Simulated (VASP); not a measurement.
LaS, 2 atoms in the cell. The structure is cubic, space group Fm-3m (No. 225). The conventional cell has a = 5.883 Å, b = 5.883 Å, c = 5.883 Å, α = 90.00°, β = 90.00°, γ = 90.00°. La (site symmetry m-3m) has 6 S at 2.94 Å as nearest neighbours. S (site symmetry m-3m) has 6 La at 2.94 Å as nearest neighbours. The cell is a database's computed one.

```yaml
Program: VASP 6.6.1
Task: relaxation of cell and atoms
Functional: PBE
Dispersion: D3(BJ)
Potentials_or_basis: VASP PAW PBE potentials, release 64 (La, S)
Cutoff: 600 eV
k_mesh: 12 × 12 × 12
Occupations: gaussian, width 0.1 eV
Spin: no spin polarisation
Further_INCAR_settings: ALGO = Fast; EDIFF = 1e-07; IBRION = 2; EDIFFG = -0.005; NSW = 90; ISIF = 3
```

Potentials or basis: VASP PAW PBE potentials, release 64 (La, S).

Run with:

```console
$ cat potpaw_PBE.64/La/POTCAR potpaw_PBE.64/S/POTCAR > POTCAR
$ mpirun -np 1 vasp_std > vasp.out
```

Hardware: 1 thread of Intel(R) Xeon(R) 6975P-C (Granite Rapids) (shared host).

Question: How long does it take, and how much memory?

Answer: It took 4.4 min on 1 thread of Intel(R) Xeon(R) 6975P-C (Granite Rapids), on a shared host, peak memory 0.3 GiB. Counts: scf iterations 128, k points 72, ion steps 3.
